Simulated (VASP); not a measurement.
# Ca3BiP (Pm-3m) in VASP: further runs

The runs below take Ca3BiP through single point, with PBEsol.

Everything below comes from runs of VASP 6.6.1. Logs are shortened: lines on timing, memory, paths and dates and some standing lists are left out, and cuts for length are marked.

### Step 1. The cell of the first run

Symmetry: Pm-3m, No. 221, cubic system. The conventional cell has a = 5.269 Å, b = 5.269 Å, c = 5.269 Å, α = 90.00°, β = 90.00°, γ = 90.00°. Ca (site symmetry 4/mmm) has 2 P at 2.63 Å within 3.5 Å. Bi (site symmetry m-3m) has 12 Ca at 3.73 Å and 8 P at 4.56 Å within 4.9 Å. Within 3.5 Å of P (site symmetry m-3m) lie 6 Ca at 2.63 Å.

### Step 2. Single point, PBEsol

INCAR reads:

```
SYSTEM = Ca3BiP
ALGO = Normal ; EDIFF = 1E-6
ENCUT = 520 ; GGA = PS
ISIF = 2 ; ISMEAR = -1
LASPH = .True. ; LCHARG = .False.
LREAL = .False. ; LWAVE = .False.
NBANDS = 33 ; NELM = 100
PREC = Accurate ; SIGMA = 0.15
```

KPOINTS reads:

```
k-points
0
Gamma
  4 4 4
  0 0 0
```

POSCAR reads:

```
Ca3BiP
1.0
    5.2689707884      0.0000000000      0.0000000000
    0.0000000000      5.2689707884      0.0000000000
    0.0000000000      0.0000000000      5.2689707884
Ca Bi P
3 1 1
Direct
    0.0000000000      0.5000000000      0.5000000000
    0.5000000000      0.0000000000      0.5000000000
    0.5000000000      0.5000000000      0.0000000000
    0.0000000000      0.0000000000      0.0000000000
    0.5000000000      0.5000000000      0.5000000000
```

Potentials or basis: VASP PAW PBE potentials, release 64 (Ca_sv, Bi_d, P).

Started as:

```
$ cat potpaw_PBE.64/Ca_sv/POTCAR potpaw_PBE.64/Bi_d/POTCAR potpaw_PBE.64/P/POTCAR > POTCAR
$ mpirun -np 1 vasp_std > vasp.out
```

OUTCAR:

```text
SYSTEM = Ca3BiP
   EDIFF = 1E-6
   ENCUT = 520
   GGA = PS
   ISIF = 2
   ISMEAR = -1
   LASPH = .True.
   LREAL = .False.
   NELM = 100
   PREC = Accurate

 ion  position               nearest neighbor table
   1  0.000  0.500  0.500-   5 2.63   5 2.63
   2  0.500  0.000  0.500-   5 2.63   5 2.63
   3  0.500  0.500  0.000-   5 2.63   5 2.63
   4  0.000  0.000  0.000-
   5  0.500  0.500  0.500-   1 2.63   2 2.63   3 2.63   3 2.63   2 2.63   1 2.63

  LATTYP: Found a simple cubic cell.
 ALAT       =     5.2689707884

  Lattice vectors:

 A1 = (   5.2689707884,   0.0000000000,   0.0000000000)
 A2 = (   0.0000000000,   5.2689707884,   0.0000000000)
 A3 = (   0.0000000000,   0.0000000000,   5.2689707884)

Analysis of symmetry for initial positions (statically):
=====================================================================
 Subroutine PRICEL returns:
 Original cell was already a primitive cell.

 Routine SETGRP: Setting up the symmetry group for a
 simple cubic supercell.

 Subroutine GETGRP returns: Found 48 space group operations
 (whereof 48 operations were pure point group operations)
 out of a pool of 48 trial point group operations.

The static configuration has the point symmetry O_h .

Analysis of symmetry for dynamics (positions and initial velocities):
=====================================================================
 Subroutine PRICEL returns:
 Original cell was already a primitive cell.

 Routine SETGRP: Setting up the symmetry group for a
 simple cubic supercell.

 Subroutine GETGRP returns: Found 48 space group operations
 (whereof 48 operations were pure point group operations)
 out of a pool of 48 trial point group operations.

The dynamic configuration has the point symmetry O_h .

 Subroutine INISYM returns: Found 48 space group operations
 (whereof 48 operations are pure point group operations),
 and found     1 'primitive' translations

----------------------------------------------------------------------------------------

                                     Primitive cell

  volume of cell :     146.2774

  direct lattice vectors                    reciprocal lattice vectors
     5.268970788  0.000000000  0.000000000     0.189790386  0.000000000  0.000000000
     0.000000000  5.268970788  0.000000000     0.000000000  0.189790386  0.000000000
     0.000000000  0.000000000  5.268970788     0.000000000  0.000000000  0.189790386

  length of vectors
     5.268970788  5.268970788  5.268970788     0.189790386  0.189790386  0.189790386

  position of ions in fractional coordinates (direct lattice)
     0.000000000  0.500000000  0.500000000
     0.500000000  0.000000000  0.500000000
     0.500000000  0.500000000  0.000000000
     0.000000000  0.000000000  0.000000000
     0.500000000  0.500000000  0.500000000

  ion indices of the primitive-cell ions
   primitive index   ion index
                 1           1
                 2           2
                 3           3
                 4           4
                 5           5

----------------------------------------------------------------------------------------

 KPOINTS: k-points

Automatic generation of k-mesh.
 Grid dimensions read from file:
 generate k-points for:    4    4    4

 Generating k-lattice:

  Cartesian coordinates                     Fractional coordinates (reciprocal lattice)
     0.047447597  0.000000000  0.000000000     0.250000000  0.000000000  0.000000000
     0.000000000  0.047447597  0.000000000     0.000000000  0.250000000  0.000000000
     0.000000000  0.000000000  0.047447597     0.000000000  0.000000000  0.250000000

  Length of vectors
     0.047447597  0.047447597  0.047447597

  Shift w.r.t. Gamma in fractional coordinates (k-lattice)
     0.000000000  0.000000000  0.000000000

 Subroutine IBZKPT returns following result:
 ===========================================

 Found     10 irreducible k-points:

 Following reciprocal coordinates:
            Coordinates               Weight
  0.000000  0.000000  0.000000      1.000000
  0.250000  0.000000  0.000000      6.000000
  0.500000  0.000000  0.000000      3.000000
  0.250000  0.250000  0.000000     12.000000
  0.500000  0.250000  0.000000     12.000000
  0.500000  0.500000  0.000000      3.000000
  0.250000  0.250000  0.250000      8.000000
  0.500000  0.250000  0.250000     12.000000
  0.500000  0.500000  0.250000      6.000000
  0.500000  0.500000  0.500000      1.000000
   k-points           NKPTS =     10   k-points in BZ     NKDIM =     10   number of bands    NBANDS=     33
   number of dos      NEDOS =    301   number of ions     NIONS =      5
   total plane-waves  NPLWV =  64000
   dimension x,y,z NGX =    40 NGY =   40 NGZ =   40
   dimension x,y,z NGXF=    80 NGYF=   80 NGZF=   80
   ions per type =               3   1   1
   NGX,Y,Z   is equivalent  to a cutoff of  12.62, 12.62, 12.62 a.u.
   NGXF,Y,Z  is equivalent  to a cutoff of  25.24, 25.24, 25.24 a.u.
 SYSTEM =  Ca3BiP
   PREC   = accura    normal or accurate (medium, high low for compatibility)
   ISTART =      0    job   : 0-new  1-cont  2-samecut
   ICHARG =      2    charge: 1-file 2-atom 10-const
   ISPIN  =      1    spin polarized calculation?
   LNONCOLLINEAR =      F non collinear calculations
   LSORBIT =      F    spin-orbit coupling
   LASPH  =      T    aspherical Exc in radial PAW
   ENCUT  =  520.0 eV  38.22 Ry    6.18 a.u.   9.80  9.80  9.80*2*pi/ulx,y,z
   NELM   =    100;   NELMIN=  2; NELMDL= -5     # of ELM steps
   EDIFF  = 0.1E-05   stopping-criterion for ELM
   LREAL  =      F    real-space projection
   EDIFFG = 0.1E-04   stopping-criterion for IOM
   NSW    =      0    number of steps for IOM
   IBRION =     -1    ionic relax: 0-MD 1-quasi-New 2-CG
   NFREE  =      0    steps in history (QN), initial steepest desc. (CG)
   ISIF   =      2    stress and relaxation
   ISYM   =      2    0-nonsym 1-usesym 2-fastsym
   POTIM  = 0.5000    time-step for ionic-motion
   TEBEG  =    0.0;   TEEND  =   0.0 temperature during run
   PSTRESS=    0.0 pullay stress
   NELECT =      50.0000    total number of electrons
   NUPDOWN=      -1.0000    fix difference up-down
   EMIN   =  10.00;   EMAX   =-10.00  energy-range for DOS
   EFERMI =   0.00;   METHOD = LEGACY
   ISMEAR =    -1;   SIGMA  =   0.15  broadening in eV -4-tet -1-fermi 0-gaus
   EFERMI_NEDOS =   21; number of points for ismear=-14 and -15
   IALGO  =     38    algorithm
   IMIX   =      4    mixing-type and parameters
     AMIX     =   0.40;   BMIX     =  1.00
     AMIX_MAG =   1.60;   BMIX_MAG =  1.00
  volume/ion in A,a.u.               =      29.26       197.43
  Fermi-wavevector in a.u.,A,eV,Ry     =   1.144649  2.163073 17.826647  1.310222
  Thomas-Fermi vector in A             =   2.281340
   LORBIT       =      0    0 simple, 1 ext, 2 COOP (PROOUT), +10 PAW based schemes
   GGA     = PS    functional components
   LHFCALC =     F    Hartree Fock is set to
   AEXX    =    0.0000 exact exchange contribution
   IVDW    =     0    specifies the selected vdW correction
   LEPSILON=     F    determine dielectric tensor
   LRPA    =     F    only Hartree local field effects (RPA)
 non-spin polarized calculation
  energy-cutoff  :      520.00
  volume of cell :      146.28
 maximum number of plane-waves:      3952
 NGX is ok and might be reduce to    40
   NGX = 19   NGY = 19   NGZ = 19

 number of electron      49.9999996 magnetization

 Free energy of the ion-electron system (eV)
  ---------------------------------------------------
  ext. energy  EPLUGINS =         0.00000000
  ---------------------------------------------------
  free energy    TOTEN  =       -21.33804030 eV

  energy without entropy =      -21.31368089  energy(sigma->0) =      -21.32586060

 E-fermi :   4.2257     XC(G=0):  -9.1034

 val. band max:        4.0807714543   @ k =   0.0000   0.0000   0.0000
 cond. band min:       4.3071302687   @ k =   0.0000   0.0000   0.0000
 fundamental gap:      0.2263588144
 Fermi energy:         4.2257331297

 k-point     1 :       0.0000    0.0000    0.0000
  band No.  band energies     occupation
      1     -36.8017      2.00000
      2     -36.7704      2.00000
      3     -36.7704      2.00000
      4     -18.0229      2.00000
      5     -18.0229      2.00000
      6     -18.0229      2.00000
[... 25 lines left out ...]
     32       7.5927      0.00000
     33       7.5960      0.00000

 k-point     2 :       0.2500    0.0000    0.0000
  band No.  band energies     occupation
      1     -36.7977      2.00000
      2     -36.7743      2.00000
      3     -36.7704      2.00000
      4     -18.0119      2.00000
      5     -18.0119      2.00000
      6     -18.0023      2.00000
[... 25 lines left out ...]
     32       7.3193      0.00000
     33       7.6140      0.00000

 k-point     3 :       0.5000    0.0000    0.0000
  band No.  band energies     occupation
      1     -36.7912      2.00000
      2     -36.7806      2.00000
      3     -36.7703      2.00000
      4     -17.9994      2.00000
      5     -17.9994      2.00000
      6     -17.9596      2.00000
[... 25 lines left out ...]
     32       6.9885      0.00000
     33       7.4622      0.00000

 k-point     4 :       0.2500    0.2500    0.0000
  band No.  band energies     occupation
      1     -36.7941      2.00000
      2     -36.7755      2.00000
      3     -36.7726      2.00000
      4     -18.0271      2.00000
      5     -17.9984      2.00000
      6     -17.9690      2.00000
[... 25 lines left out ...]
     32       7.4296      0.00000
     33       7.7352      0.00000

 k-point     5 :       0.5000    0.2500    0.0000
  band No.  band energies     occupation
      1     -36.7881      2.00000
      2     -36.7806      2.00000
      3     -36.7733      2.00000
      4     -18.0147      2.00000
      5     -17.9978      2.00000
      6     -17.9820      2.00000
[... 25 lines left out ...]
     32       7.4272      0.00000
     33       7.6963      0.00000

 k-point     6 :       0.5000    0.5000    0.0000
  band No.  band energies     occupation
      1     -36.7807      2.00000
      2     -36.7805      2.00000
      3     -36.7805      2.00000
      4     -18.0342      2.00000
      5     -18.0200      2.00000
      6     -17.9555      2.00000
[... 25 lines left out ...]
     32       7.4760      0.00000
     33       7.5585      0.00000

 k-point     7 :       0.2500    0.2500    0.2500
  band No.  band energies     occupation
      1     -36.7911      2.00000
      2     -36.7754      2.00000
      3     -36.7754      2.00000
      4     -18.0572      2.00000
      5     -17.9820      2.00000
      6     -17.9820      2.00000
[... 25 lines left out ...]
     32       7.4758      0.00000
     33       7.4793      0.00000

 k-point     8 :       0.5000    0.2500    0.2500
  band No.  band energies     occupation
      1     -36.7858      2.00000
      2     -36.7805      2.00000
      3     -36.7754      2.00000
      4     -18.0676      2.00000
      5     -18.0007      2.00000
      6     -17.9918      2.00000
[... 25 lines left out ...]
     32       7.4288      0.00000
     33       7.4449      0.00000

 k-point     9 :       0.5000    0.5000    0.2500
  band No.  band energies     occupation
      1     -36.7806      2.00000
      2     -36.7805      2.00000
      3     -36.7805      2.00000
      4     -18.1000      2.00000
      5     -18.0166      2.00000
      6     -17.9953      2.00000
[... 25 lines left out ...]
     32       7.1263      0.00000
     33       7.7356      0.00000

 k-point    10 :       0.5000    0.5000    0.5000
  band No.  band energies     occupation
      1     -36.7805      2.00000
      2     -36.7805      2.00000
      3     -36.7805      2.00000
      4     -18.1441      2.00000
      5     -18.0132      2.00000
      6     -18.0132      2.00000
[... 25 lines left out ...]
     32       6.8979      0.00000
     33       8.0925      0.00000

------------------------ aborting loop because EDIFF is reached ----------------------------------------

  FORCE on cell =-STRESS in cart. coord.  units (eV):
  Direction    XX          YY          ZZ          XY          YZ          ZX
  --------------------------------------------------------------------------------------
  -------------------------------------------------------------------------------------
  Total        1.9952383      1.9952383      1.9952383      0.0000000     -0.0000000     -0.0000000
  in kB       21.8538508     21.8538508     21.8538508      0.0000000     -0.0000000     -0.0000000
  external PRESSURE =      21.8538508 kB  Pullay stress =       0.0000000 kB

 VOLUME and BASIS-vectors are now :
 -----------------------------------------------------------------------------
  energy-cutoff  :      520.00
  volume of cell :      146.28
      direct lattice vectors                 reciprocal lattice vectors
     5.268970788  0.000000000  0.000000000     0.189790386  0.000000000  0.000000000
     0.000000000  5.268970788  0.000000000     0.000000000  0.189790386  0.000000000
     0.000000000  0.000000000  5.268970788     0.000000000  0.000000000  0.189790386

 POSITION                                       TOTAL-FORCE (eV/Angst)
 -----------------------------------------------------------------------------------
      0.00000      2.63449      2.63449         0.000000      0.000000      0.000000
      2.63449      0.00000      2.63449         0.000000      0.000000      0.000000
      2.63449      2.63449      0.00000         0.000000      0.000000      0.000000
      0.00000      0.00000      0.00000         0.000000      0.000000      0.000000
      2.63449      2.63449      2.63449         0.000000      0.000000      0.000000
 -----------------------------------------------------------------------------------
    total drift:                               -0.000000     -0.000000     -0.000000

  FREE ENERGIE OF THE ION-ELECTRON SYSTEM (eV)
  ---------------------------------------------------
  free  energy   TOTEN  =       -21.3380402969 eV

  energy  without entropy=      -21.3136808934  energy(sigma->0) =      -21.32586060
```

Run time: 34 s. Hardware: 1 thread of Intel Xeon Platinum 8488C (Sapphire Rapids), shared host; peak memory 0.25 GiB.

What came out:

- Free energy: -21.3380 eV
- Pressure: 2.2 GPa
- Band gap on the k mesh: 0.23 eV

Levels at points of the mesh, in eV from the valence-band top:
```tsv
k point	band 21	band 22	band 23	band 24	band 25	band 26	band 27	band 28	band 29	band 30
(0.00, 0.00, 0.00)	-1.98	-1.98	0.00	0.00	0.00	0.23	0.44	0.44	0.79	0.79
(0.50, 0.00, 0.00)	-2.70	-1.84	-1.84	-1.17	-1.17	1.09	1.35	1.40	2.52	2.65
(0.50, 0.50, 0.00)	-3.70	-2.06	-1.50	-1.50	-1.12	1.61	1.61	1.77	1.83	2.59
(0.50, 0.50, 0.50)	-3.45	-3.45	-1.92	-1.92	-1.92	1.89	1.89	1.89	2.53	2.82
```

Caveat: the PAW data sets were made with another functional, which shifts forces and pressure a little; spin-orbit coupling is left out, which moves the levels of the heavy elements.

[end of part 1 of 3]

The gap in the log of VASP goes by the Fermi energy; the results here count the filled bands.